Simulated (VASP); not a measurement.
# SrFe2As2 (I4/mmm) in VASP: single point with PBEsol

Aim: the single point of SrFe2As2 with PBEsol.

Everything below comes from runs of VASP 6.6.1. Logs are shortened: lines on timing, memory, paths and dates and some standing lists are left out, and cuts for length are marked.

### Step 1. The cell of the first run

Symmetry: I4/mmm, No. 139, tetragonal system. Conventional cell: a = 3.924 Å, b = 3.924 Å, c = 12.364 Å, α = 90.00°, β = 90.00°, γ = 90.00°. Within 4.5 Å of Sr (site symmetry 4/mmm) lie 10 As at 3.27 to 4.45 Å and 8 Fe at 3.66 Å and 4 Sr at 3.92 Å. Fe (site symmetry -4m2) has 4 As at 2.39 Å and 4 Fe at 2.77 Å within 3.2 Å. Within 3.3 Å of As (site symmetry 4mm) lie 4 Fe at 2.39 Å and 4 Sr at 3.27 Å.

### Step 2. Single point, PBEsol, collinear spin, antiferromagnetic start

INCAR reads:

```
  ALGO = Normal
  EDIFF = 1E-6
  ENCUT = 520
  GGA = PS
  ISIF = 2
  ISMEAR = -1
  ISPIN = 2
  KPAR = 4
  LASPH = T
  LCHARG = F
  LMAXMIX = 4
  LORBIT = 11
  LREAL = F
  LWAVE = F
  MAGMOM = 0 2.8 -2.8 0 0
  NBANDS = 30
  NELM = 150
  PREC = Accurate
  SIGMA = 0.1
```

KPOINTS reads:

```
k-points
0
Gamma
  14 14 14
```

POSCAR reads:

```
SrFe2As2
1.0
   -1.9621500000      1.9621500000      6.1822000000
    1.9621500000     -1.9621500000      6.1822000000
    1.9621500000      1.9621500000     -6.1822000000
Sr Fe As
1 2 2
Direct
    0.0000000000      0.0000000000      0.0000000000
    0.2500000000      0.7500000000      0.5000000000
    0.7500000000      0.2500000000      0.5000000000
    0.3600000000      0.3600000000      0.0000000000
    0.6400000000      0.6400000000      0.0000000000
```

Potentials or basis: VASP PAW PBE potentials, release 64 (Sr_sv, Fe, As).

On the command line:

```bash
> cat potpaw_PBE.64/Sr_sv/POTCAR potpaw_PBE.64/Fe/POTCAR potpaw_PBE.64/As/POTCAR > POTCAR
> mpirun -np 4 vasp_std > vasp.out
```

OUTCAR:

```text
EDIFF = 1E-6
   ENCUT = 520
   GGA = PS
   ISIF = 2
   ISMEAR = -1
   ISPIN = 2
   LASPH = T
   LORBIT = 11
   LREAL = F
   NELM = 150
   PREC = Accurate

 ion  position               nearest neighbor table
   1  0.000  0.000  0.000-   5 3.27   5 3.27   5 3.27   4 3.27   5 3.27   4 3.27   4 3.27   4 3.27
                             3 3.66   3 3.66   2 3.66   2 3.66   2 3.66   3 3.66   2 3.66   3 3.66
   2  0.250  0.750  0.500-   4 2.39   5 2.39   4 2.39   5 2.39   3 2.77   3 2.77   3 2.77   3 2.77
                             1 3.66   1 3.66   1 3.66   1 3.66
   3  0.750  0.250  0.500-   4 2.39   5 2.39   4 2.39   5 2.39   2 2.77   2 2.77   2 2.77   2 2.77
                             1 3.66   1 3.66   1 3.66   1 3.66
   4  0.360  0.360  0.000-   2 2.39   3 2.39   2 2.39   3 2.39   1 3.27   1 3.27   1 3.27   1 3.27

   5  0.640  0.640  0.000-   2 2.39   3 2.39   2 2.39   3 2.39   1 3.27   1 3.27   1 3.27   1 3.27

  LATTYP: Found a body centered tetragonal cell.
 ALAT       =     3.9243000000
 C/A-ratio  =     3.1507275183

  Lattice vectors:

 A1 = (  -1.9621500000,   1.9621500000,   6.1822000000)
 A2 = (   1.9621500000,  -1.9621500000,   6.1822000000)
 A3 = (   1.9621500000,   1.9621500000,  -6.1822000000)

Analysis of symmetry for initial positions (statically):
=====================================================================
 Subroutine PRICEL returns:
 Original cell was already a primitive cell.

 Routine SETGRP: Setting up the symmetry group for a
 body centered tetragonal supercell.

 Subroutine GETGRP returns: Found 16 space group operations
 (whereof 16 operations were pure point group operations)
 out of a pool of 16 trial point group operations.

The static configuration has the point symmetry D_4h.

Analysis of symmetry for dynamics (positions and initial velocities):
=====================================================================
 Subroutine PRICEL returns:
 Original cell was already a primitive cell.

 Routine SETGRP: Setting up the symmetry group for a
 body centered tetragonal supercell.

 Subroutine GETGRP returns: Found 16 space group operations
 (whereof 16 operations were pure point group operations)
 out of a pool of 16 trial point group operations.

The dynamic configuration has the point symmetry D_4h.

Analysis of structural, dynamic, and magnetic symmetry:
=====================================================================
 Subroutine PRICEL returns:
 Original cell was already a primitive cell.
[... 143 lines left out ...]
   LEPSILON=     F    determine dielectric tensor
   LRPA    =     F    only Hartree local field effects (RPA)
 spin polarized calculation
  energy-cutoff  :      520.00
  volume of cell :       95.21
 maximum number of plane-waves:      2595
   NGX = 25   NGY = 25   NGZ = 25

 number of electron      36.0000004 magnetization       0.0000000

 number of electron      36.0000004 magnetization      -0.0000000

 Free energy of the ion-electron system (eV)
  ---------------------------------------------------
  ext. energy  EPLUGINS =         0.00000000
  ---------------------------------------------------
  free energy    TOTEN  =       -32.67480834 eV

  energy without entropy =      -32.51646704  energy(sigma->0) =      -32.59563769

 E-fermi :   4.9328     XC(G=0): -10.6897

 val. band max:        4.9322905034   @ k =  -0.3571  -0.4286   0.3571
 cond. band min:       4.9330063931   @ k =  -0.3571  -0.3571   0.2857
 fundamental gap:      0.0007158896
 Fermi energy:         4.9328043602

 spin component 1

 k-point     1 :       0.0000    0.0000    0.0000
  band No.  band energies     occupation
      1     -30.6733      1.00000
      2     -12.7298      1.00000
      3     -12.6690      1.00000
      4     -12.6690      1.00000
      5      -7.5011      1.00000
      6      -5.8041      1.00000
[... 781 lines left out ...]
     29      11.1684      0.00000
     30      12.0060      0.00000

 [... further k-points ...]

 spin component 2

 k-point     1 :       0.0000    0.0000    0.0000
  band No.  band energies     occupation
      1     -30.6733      1.00000
      2     -12.7298      1.00000
      3     -12.6690      1.00000
      4     -12.6690      1.00000
      5      -7.5011      1.00000
      6      -5.8041      1.00000
[... 781 lines left out ...]
     29      11.1684      0.00000
     30      12.0060      0.00000

 [... further k-points ...]

------------------------ aborting loop because EDIFF is reached ----------------------------------------

  FORCE on cell =-STRESS in cart. coord.  units (eV):
  Direction    XX          YY          ZZ          XY          YZ          ZX
  --------------------------------------------------------------------------------------
  -------------------------------------------------------------------------------------
  Total       -2.9791269     -2.9791269     -3.7367856      0.0000000      0.0000000      0.0000000
  in kB      -50.1339738    -50.1339738    -62.8841672      0.0000000      0.0000000      0.0000000
  external PRESSURE =     -54.3840383 kB  Pullay stress =       0.0000000 kB

 VOLUME and BASIS-vectors are now :
 -----------------------------------------------------------------------------
  energy-cutoff  :      520.00
  volume of cell :       95.21
      direct lattice vectors                 reciprocal lattice vectors
    -1.962150000  1.962150000  6.182200000     0.000000000  0.254822516  0.080877358
     1.962150000 -1.962150000  6.182200000     0.254822516  0.000000000  0.080877358
     1.962150000  1.962150000 -6.182200000     0.254822516  0.254822516  0.000000000

 POSITION                                       TOTAL-FORCE (eV/Angst)
 -----------------------------------------------------------------------------------
      0.00000      0.00000      0.00000        -0.000000     -0.000000      0.000000
      1.96215      0.00000      3.09110        -0.000000     -0.000000      0.000000
      0.00000      1.96215      3.09110        -0.000000     -0.000000     -0.000000
      0.00000      0.00000      4.45118         0.000000      0.000000     -0.861177
      0.00000      0.00000      7.91322         0.000000      0.000000      0.861177
 -----------------------------------------------------------------------------------
    total drift:                               -0.000000      0.000000      0.000000

  FREE ENERGIE OF THE ION-ELECTRON SYSTEM (eV)
  ---------------------------------------------------
  free  energy   TOTEN  =       -32.6748083419 eV

  energy  without entropy=      -32.5164670424  energy(sigma->0) =      -32.59563769

 total charge

# of ion       s       p       d       tot
------------------------------------------
    1        2.007   5.739   0.230   7.975
    2        0.391   0.462   6.366   7.219
    3        0.391   0.462   6.366   7.219
    4        1.210   1.579   0.064   2.853
    5        1.210   1.579   0.064   2.853
--------------------------------------------------
tot          5.208   9.821  13.091  28.119

 magnetization (x)

# of ion       s       p       d       tot
------------------------------------------
    1        0.000   0.000   0.000   0.000
    2        0.021   0.034   1.651   1.706
    3       -0.021  -0.034  -1.651  -1.706
    4        0.000   0.000   0.000   0.000
    5        0.000   0.000   0.000   0.000
--------------------------------------------------
tot          0.000   0.000   0.000   0.000
```

OSZICAR:

```text
N       E                     dE             d eps       ncg     rms          rms(c)
DAV:   1     0.264247810360E+03    0.26425E+03   -0.15199E+04 29280   0.120E+03
DAV:   2    -0.139848371660E+02   -0.27823E+03   -0.26180E+03 29474   0.291E+02
DAV:   3    -0.353674705445E+02   -0.21383E+02   -0.20540E+02 36660   0.901E+01
DAV:   4    -0.363841904991E+02   -0.10167E+01   -0.10050E+01 48558   0.175E+01
DAV:   5    -0.364146851080E+02   -0.30495E-01   -0.30464E-01 40162   0.246E+00    0.274E+01
DAV:   6    -0.479758818433E+02   -0.11561E+02   -0.76762E+01 39174   0.105E+02    0.439E+01
DAV:   7    -0.325399942232E+02    0.15436E+02   -0.47392E+01 37064   0.875E+01    0.739E+00
DAV:   8    -0.328369282518E+02   -0.29693E+00   -0.41057E+00 38346   0.879E+00    0.667E+00
DAV:   9    -0.326679867377E+02    0.16894E+00   -0.57696E-01 47068   0.799E+00    0.275E+00
DAV:  10    -0.326715309090E+02   -0.35442E-02   -0.49761E-02 37506   0.118E+00    0.163E+00
DAV:  11    -0.326771716295E+02   -0.56407E-02   -0.25236E-02 45800   0.150E+00    0.835E-01
DAV:  12    -0.326741444701E+02    0.30272E-02   -0.68618E-03 46492   0.947E-01    0.242E-01
DAV:  13    -0.326744729454E+02   -0.32848E-03   -0.17111E-03 46044   0.342E-01    0.259E-01
DAV:  14    -0.326746406000E+02   -0.16765E-03   -0.42870E-04 47934   0.225E-01    0.190E-01
DAV:  15    -0.326747739327E+02   -0.13333E-03   -0.35916E-04 46336   0.223E-01    0.129E-01
DAV:  16    -0.326748047772E+02   -0.30844E-04   -0.33108E-04 46558   0.222E-01    0.351E-02
DAV:  17    -0.326748081906E+02   -0.34134E-05   -0.84966E-05 46586   0.786E-02    0.139E-02
DAV:  18    -0.326748083419E+02   -0.15130E-06   -0.29958E-06 32486   0.113E-02
   1 F= -.32674808E+02 E0= -.32595638E+02  d E =-.158341E+00  mag=     0.0000
```

Run time: 23 min. Hardware: 4 MPI ranks of Intel Xeon Platinum 8488C (Sapphire Rapids), shared host; peak memory 1.3 GiB.

What came out:

* Free energy: -32.6748 eV
* Pressure: -5.4 GPa
* Largest force: 0.861 eV/Å
* Band gap on the k mesh: zero (filled and empty bands overlap)
* Net moment: 0.00 μB per cell
* Site moments: Sr +0.00; Fe +1.71, -1.71; As +0.00 μB
* Valence electrons inside the program's atomic spheres: Sr 7.97; Fe 7.22; As 2.85

Forces in eV/Å, atoms in the order of the input:
```
Sr   0.000  0.000  0.000
Fe   0.000  0.000  0.000
Fe   0.000  0.000  0.000
As   0.000  0.000 -0.861
As   0.000  0.000  0.861
```

Caveat: the cell stands under tension; the antiferromagnetic order is the one typed at the start, and another may lie lower; the PAW data sets were made with another functional, which shifts forces and pressure a little.
